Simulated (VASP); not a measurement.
# Hf2CuSb3 (P-4m2) in VASP: single point with r2SCAN

Aim: the single point of Hf2CuSb3 with r2SCAN.

All numbers are computed with VASP 6.6.1; they aren't measurements. Logs are shortened: lines on timing, memory, paths and dates and some standing lists are left out, and cuts for length are marked.

### Step 1. The crystal as given

The structure is tetragonal, space group P-4m2 (No. 115). Conventional cell: a = 3.900 Å, b = 3.900 Å, c = 8.557 Å, α = 90.00°, β = 90.00°, γ = 90.00°. Sb (site symmetry -4m2) has 4 Cu at 2.76 Å and 4 Hf at 2.98 Å as nearest neighbours. Around Sb (site symmetry 2mm) lie 5 Hf at 2.92 to 3.08 Å. Cu (site symmetry -4m2) is surrounded by 4 Sb at 2.76 Å and 4 Hf at 2.98 Å. Around Hf (site symmetry 2mm) lie 7 Sb at 2.92 to 3.08 Å and 2 Cu at 2.98 Å.

### Step 2. Single point, r2SCAN

POSCAR

```
Hf2CuSb3
1.0
    3.9003935027      0.0000000000      0.0000000000
    0.0000000000      3.9003935027      0.0000000000
    0.0000000000      0.0000000000      8.5572182556
Sb Cu Hf
3 1 2
Direct
    0.5000000000      0.5000000000      0.0000000000
    0.0000000000      0.5000000000      0.3767360540
    0.5000000000      0.0000000000      0.6232639460
    0.0000000000      0.0000000000      0.0000000000
    0.0000000000      0.5000000000      0.7370612637
    0.5000000000      0.0000000000      0.2629387363
```

INCAR.step1

```
ALGO = Normal ; EDIFF = 1E-4
ENCUT = 520 ; GGA = PE
ISMEAR = -1 ; LASPH = True
LCHARG = False ; LREAL = False
LWAVE = True ; NBANDS = 32
NELM = 100 ; PREC = Accurate
SIGMA = 0.1
```

INCAR.step2

```
ALGO = Normal ; EDIFF = 1E-6
ENCUT = 520 ; ISIF = 2
ISMEAR = -1 ; ISTART = 1
LASPH = True ; LCHARG = False
LMIXTAU = True ; LREAL = False
LWAVE = False ; METAGGA = R2SCAN
NBANDS = 32 ; NELM = 100
PREC = Accurate ; SIGMA = 0.1
```

KPOINTS

```
k-points
0
Gamma
  9 9 4
```

Potentials or basis: VASP PAW PBE potentials, release 64 (Sb, Cu, Hf_pv).

On the command line:

```bash
> cat potpaw_PBE.64/Sb/POTCAR potpaw_PBE.64/Cu/POTCAR potpaw_PBE.64/Hf_pv/POTCAR > POTCAR
> cp INCAR.step1 INCAR
> mpirun -np 1 vasp_std > vasp.out
> cp INCAR.step2 INCAR
> mpirun -np 1 vasp_std > vasp.out
```

OUTCAR:

```text
EDIFF = 1E-6
   ENCUT = 520
   ISIF = 2
   ISMEAR = -1
   ISTART = 1
   LASPH = True
   LREAL = False
   METAGGA = R2SCAN
   NELM = 100
   PREC = Accurate

 ion  position               nearest neighbor table
   1  0.500  0.500  0.000-   4 2.76   4 2.76   4 2.76   4 2.76   6 2.98   6 2.98   5 2.98   5 2.98
                             2 3.77   3 3.77   3 3.77   2 3.77
   2  0.000  0.500  0.377-   6 2.92   6 2.92   6 2.92   6 2.92   5 3.08   3 3.47   3 3.47   3 3.47
                             3 3.47   1 3.77   1 3.77
   3  0.500  0.000  0.623-   5 2.92   5 2.92   5 2.92   5 2.92   6 3.08   2 3.47   2 3.47   2 3.47
                             2 3.47   1 3.77   1 3.77
   4  0.000  0.000  0.000-   1 2.76   1 2.76   1 2.76   1 2.76   5 2.98   6 2.98   6 2.98   5 2.98

   5  0.000  0.500  0.737-   3 2.92   3 2.92   3 2.92   3 2.92   4 2.98   1 2.98   4 2.98   1 2.98
                             2 3.08
   6  0.500  0.000  0.263-   2 2.92   2 2.92   2 2.92   2 2.92   1 2.98   4 2.98   4 2.98   1 2.98
                             3 3.08

  LATTYP: Found a simple tetragonal cell.
 ALAT       =     3.9003935027
 C/A-ratio  =     2.1939371629

  Lattice vectors:

 A1 = (   3.9003935027,   0.0000000000,   0.0000000000)
 A2 = (   0.0000000000,   3.9003935027,   0.0000000000)
 A3 = (   0.0000000000,   0.0000000000,   8.5572182556)

Analysis of symmetry for initial positions (statically):
=====================================================================
 Subroutine PRICEL returns:
 Original cell was already a primitive cell.

 Routine SETGRP: Setting up the symmetry group for a
 simple tetragonal supercell.

 Subroutine GETGRP returns: Found  8 space group operations
 (whereof  8 operations were pure point group operations)
 out of a pool of 16 trial point group operations.

The static configuration has the point symmetry D_2d.

Analysis of symmetry for dynamics (positions and initial velocities):
=====================================================================
 Subroutine PRICEL returns:
 Original cell was already a primitive cell.

 Routine SETGRP: Setting up the symmetry group for a
 simple tetragonal supercell.

 Subroutine GETGRP returns: Found  8 space group operations
 (whereof  8 operations were pure point group operations)
 out of a pool of 16 trial point group operations.

The dynamic configuration has the point symmetry D_2d.

 Subroutine INISYM returns: Found  8 space group operations
 (whereof  8 operations are pure point group operations),
 and found     1 'primitive' translations

[... 102 lines left out ...]
   EDIFF  = 0.1E-05   stopping-criterion for ELM
   LREAL  =      F    real-space projection
   EDIFFG = 0.1E-04   stopping-criterion for IOM
   NSW    =      0    number of steps for IOM
   IBRION =     -1    ionic relax: 0-MD 1-quasi-New 2-CG
   NFREE  =      0    steps in history (QN), initial steepest desc. (CG)
   ISIF   =      2    stress and relaxation
   ISYM   =      2    0-nonsym 1-usesym 2-fastsym
   POTIM  = 0.5000    time-step for ionic-motion
   TEBEG  =    0.0;   TEEND  =   0.0 temperature during run
   PSTRESS=    0.0 pullay stress
   NELECT =      46.0000    total number of electrons
   NUPDOWN=      -1.0000    fix difference up-down
   EMIN   =  10.00;   EMAX   =-10.00  energy-range for DOS
   EFERMI =   0.00;   METHOD = LEGACY
   ISMEAR =    -1;   SIGMA  =   0.10  broadening in eV -4-tet -1-fermi 0-gaus
   EFERMI_NEDOS =   21; number of points for ismear=-14 and -15
   IALGO  =     38    algorithm
   IMIX   =      4    mixing-type and parameters
     AMIX     =   0.40;   BMIX     =  1.00
     AMIX_MAG =   1.60;   BMIX_MAG =  1.00
  volume/ion in A,a.u.               =      21.70       146.42
  Fermi-wavevector in a.u.,A,eV,Ry     =   1.157384  2.187139 18.225530  1.339539
  Thomas-Fermi vector in A             =   2.293996
   LORBIT       =      0    0 simple, 1 ext, 2 COOP (PROOUT), +10 PAW based schemes
   METAGGA = R2SCAN    functional components
   LHFCALC =     F    Hartree Fock is set to
   AEXX    =    0.0000 exact exchange contribution
   IVDW    =     0    specifies the selected vdW correction
   LEPSILON=     F    determine dielectric tensor
   LRPA    =     F    only Hartree local field effects (RPA)
 non-spin polarized calculation
  energy-cutoff  :      520.00
  volume of cell :      130.18
 maximum number of plane-waves:      3532
 NGX is ok and might be reduce to    30
   NGX = 15   NGY = 15   NGZ = 31

 number of electron      46.0000012 magnetization

 Free energy of the ion-electron system (eV)
  ---------------------------------------------------
  ext. energy  EPLUGINS =         0.00000000
  ---------------------------------------------------
  free energy    TOTEN  =      -180.63930263 eV

  energy without entropy =     -180.53791487  energy(sigma->0) =     -180.58860875

 E-fermi :   7.4604     XC(G=0): -11.6714

 val. band max:        7.4092113737   @ k =   0.3333   0.3333   0.2500
 cond. band min:       7.4622035204   @ k =   0.4444   0.4444   0.5000
 fundamental gap:      0.0529921467
 Fermi energy:         7.4604261281

 k-point     1 :       0.0000    0.0000    0.0000
  band No.  band energies     occupation
      1     -24.7518      2.00000
      2     -24.7382      2.00000
      3     -24.6973      2.00000
      4     -24.6973      2.00000
      5     -24.6537      2.00000
      6     -24.6537      2.00000
[... 829 lines left out ...]
     31      11.7853      0.00000
     32      11.9694      0.00000

 [... further k-points ...]
[... 5 lines left out ...]
  --------------------------------------------------------------------------------------
  -------------------------------------------------------------------------------------
  Total       -0.1356826     -0.1356826     -0.1866895      0.0000000      0.0000000     -0.0000000
  in kB       -1.6698799     -1.6698799     -2.2976350      0.0000000      0.0000000     -0.0000000
  external PRESSURE =      -1.8791316 kB  Pullay stress =       0.0000000 kB

 VOLUME and BASIS-vectors are now :
 -----------------------------------------------------------------------------
  energy-cutoff  :      520.00
  volume of cell :      130.18
      direct lattice vectors                 reciprocal lattice vectors
     3.900393503  0.000000000  0.000000000     0.256384388  0.000000000  0.000000000
     0.000000000  3.900393503  0.000000000     0.000000000  0.256384388  0.000000000
     0.000000000  0.000000000  8.557218256     0.000000000  0.000000000  0.116860406

 POSITION                                       TOTAL-FORCE (eV/Angst)
 -----------------------------------------------------------------------------------
      1.95020      1.95020      0.00000        -0.000000      0.000000      0.000000
      0.00000      1.95020      3.22381         0.000000      0.000000     -0.003137
      1.95020      0.00000      5.33341         0.000000      0.000000      0.003137
      0.00000      0.00000      0.00000        -0.000000     -0.000000      0.000000
      0.00000      1.95020      6.30719        -0.000000      0.000000      0.004163
      1.95020      0.00000      2.25002        -0.000000      0.000000     -0.004163
 -----------------------------------------------------------------------------------
    total drift:                               -0.000000     -0.000000      0.000000

  FREE ENERGIE OF THE ION-ELECTRON SYSTEM (eV)
  ---------------------------------------------------
  free  energy   TOTEN  =      -180.6393026253 eV

  energy  without entropy=     -180.5379148667  energy(sigma->0) =     -180.58860875
```

OUTCAR.step1:

```text
EDIFF = 1E-4
   ENCUT = 520
   GGA = PE
   ISMEAR = -1
   LASPH = True
   LREAL = False
[... 1083 lines left out ...]
      0.00000      0.00000      0.00000         0.000000      0.000000      0.000000
      0.00000      1.95020      6.30719        -0.000000      0.000000      0.047613
      1.95020      0.00000      2.25002        -0.000000      0.000000     -0.047613
 -----------------------------------------------------------------------------------
    total drift:                               -0.000000     -0.000000      0.000000

  FREE ENERGIE OF THE ION-ELECTRON SYSTEM (eV)
  ---------------------------------------------------
  free  energy   TOTEN  =       -38.1496003751 eV

  energy  without entropy=      -38.0374716702  energy(sigma->0) =      -38.09353602
```

Wall time 12 min (1 thread of AMD EPYC 7R43 (Zen 3), shared host); peak memory 0.34 GiB.

What came out:

```
Free energy            : -180.6393 eV
Pressure               : -0.2 GPa
Largest force          : 0.004 eV/Å
Band gap on the k mesh : none (metal or under the smearing width)
```

Forces on the atoms (eV/Å):
```
Sb   0.000  0.000  0.000
Sb   0.000  0.000 -0.003
Sb   0.000  0.000  0.003
Cu   0.000  0.000  0.000
Hf   0.000  0.000  0.004
Hf   0.000  0.000 -0.004
```

Levels at points of the mesh, in eV from the Fermi level:
```csv
k point,band 19,band 20,band 21,band 22,band 23,band 24,band 25,band 26,band 27,band 28
"(0.00, 0.00, 0.00)",-1.31,-1.22,-1.22,-0.96,0.85,0.85,1.21,1.90,2.05,2.10
"(0.00, 0.00, 0.50)",-1.38,-1.38,-1.18,-0.63,-0.16,0.98,0.98,1.83,2.03,2.12
```

Caveat: the PAW data sets were made with another functional, which shifts forces and pressure a little. Spin-orbit coupling is left out, which matters for the levels of Hf, Sb.
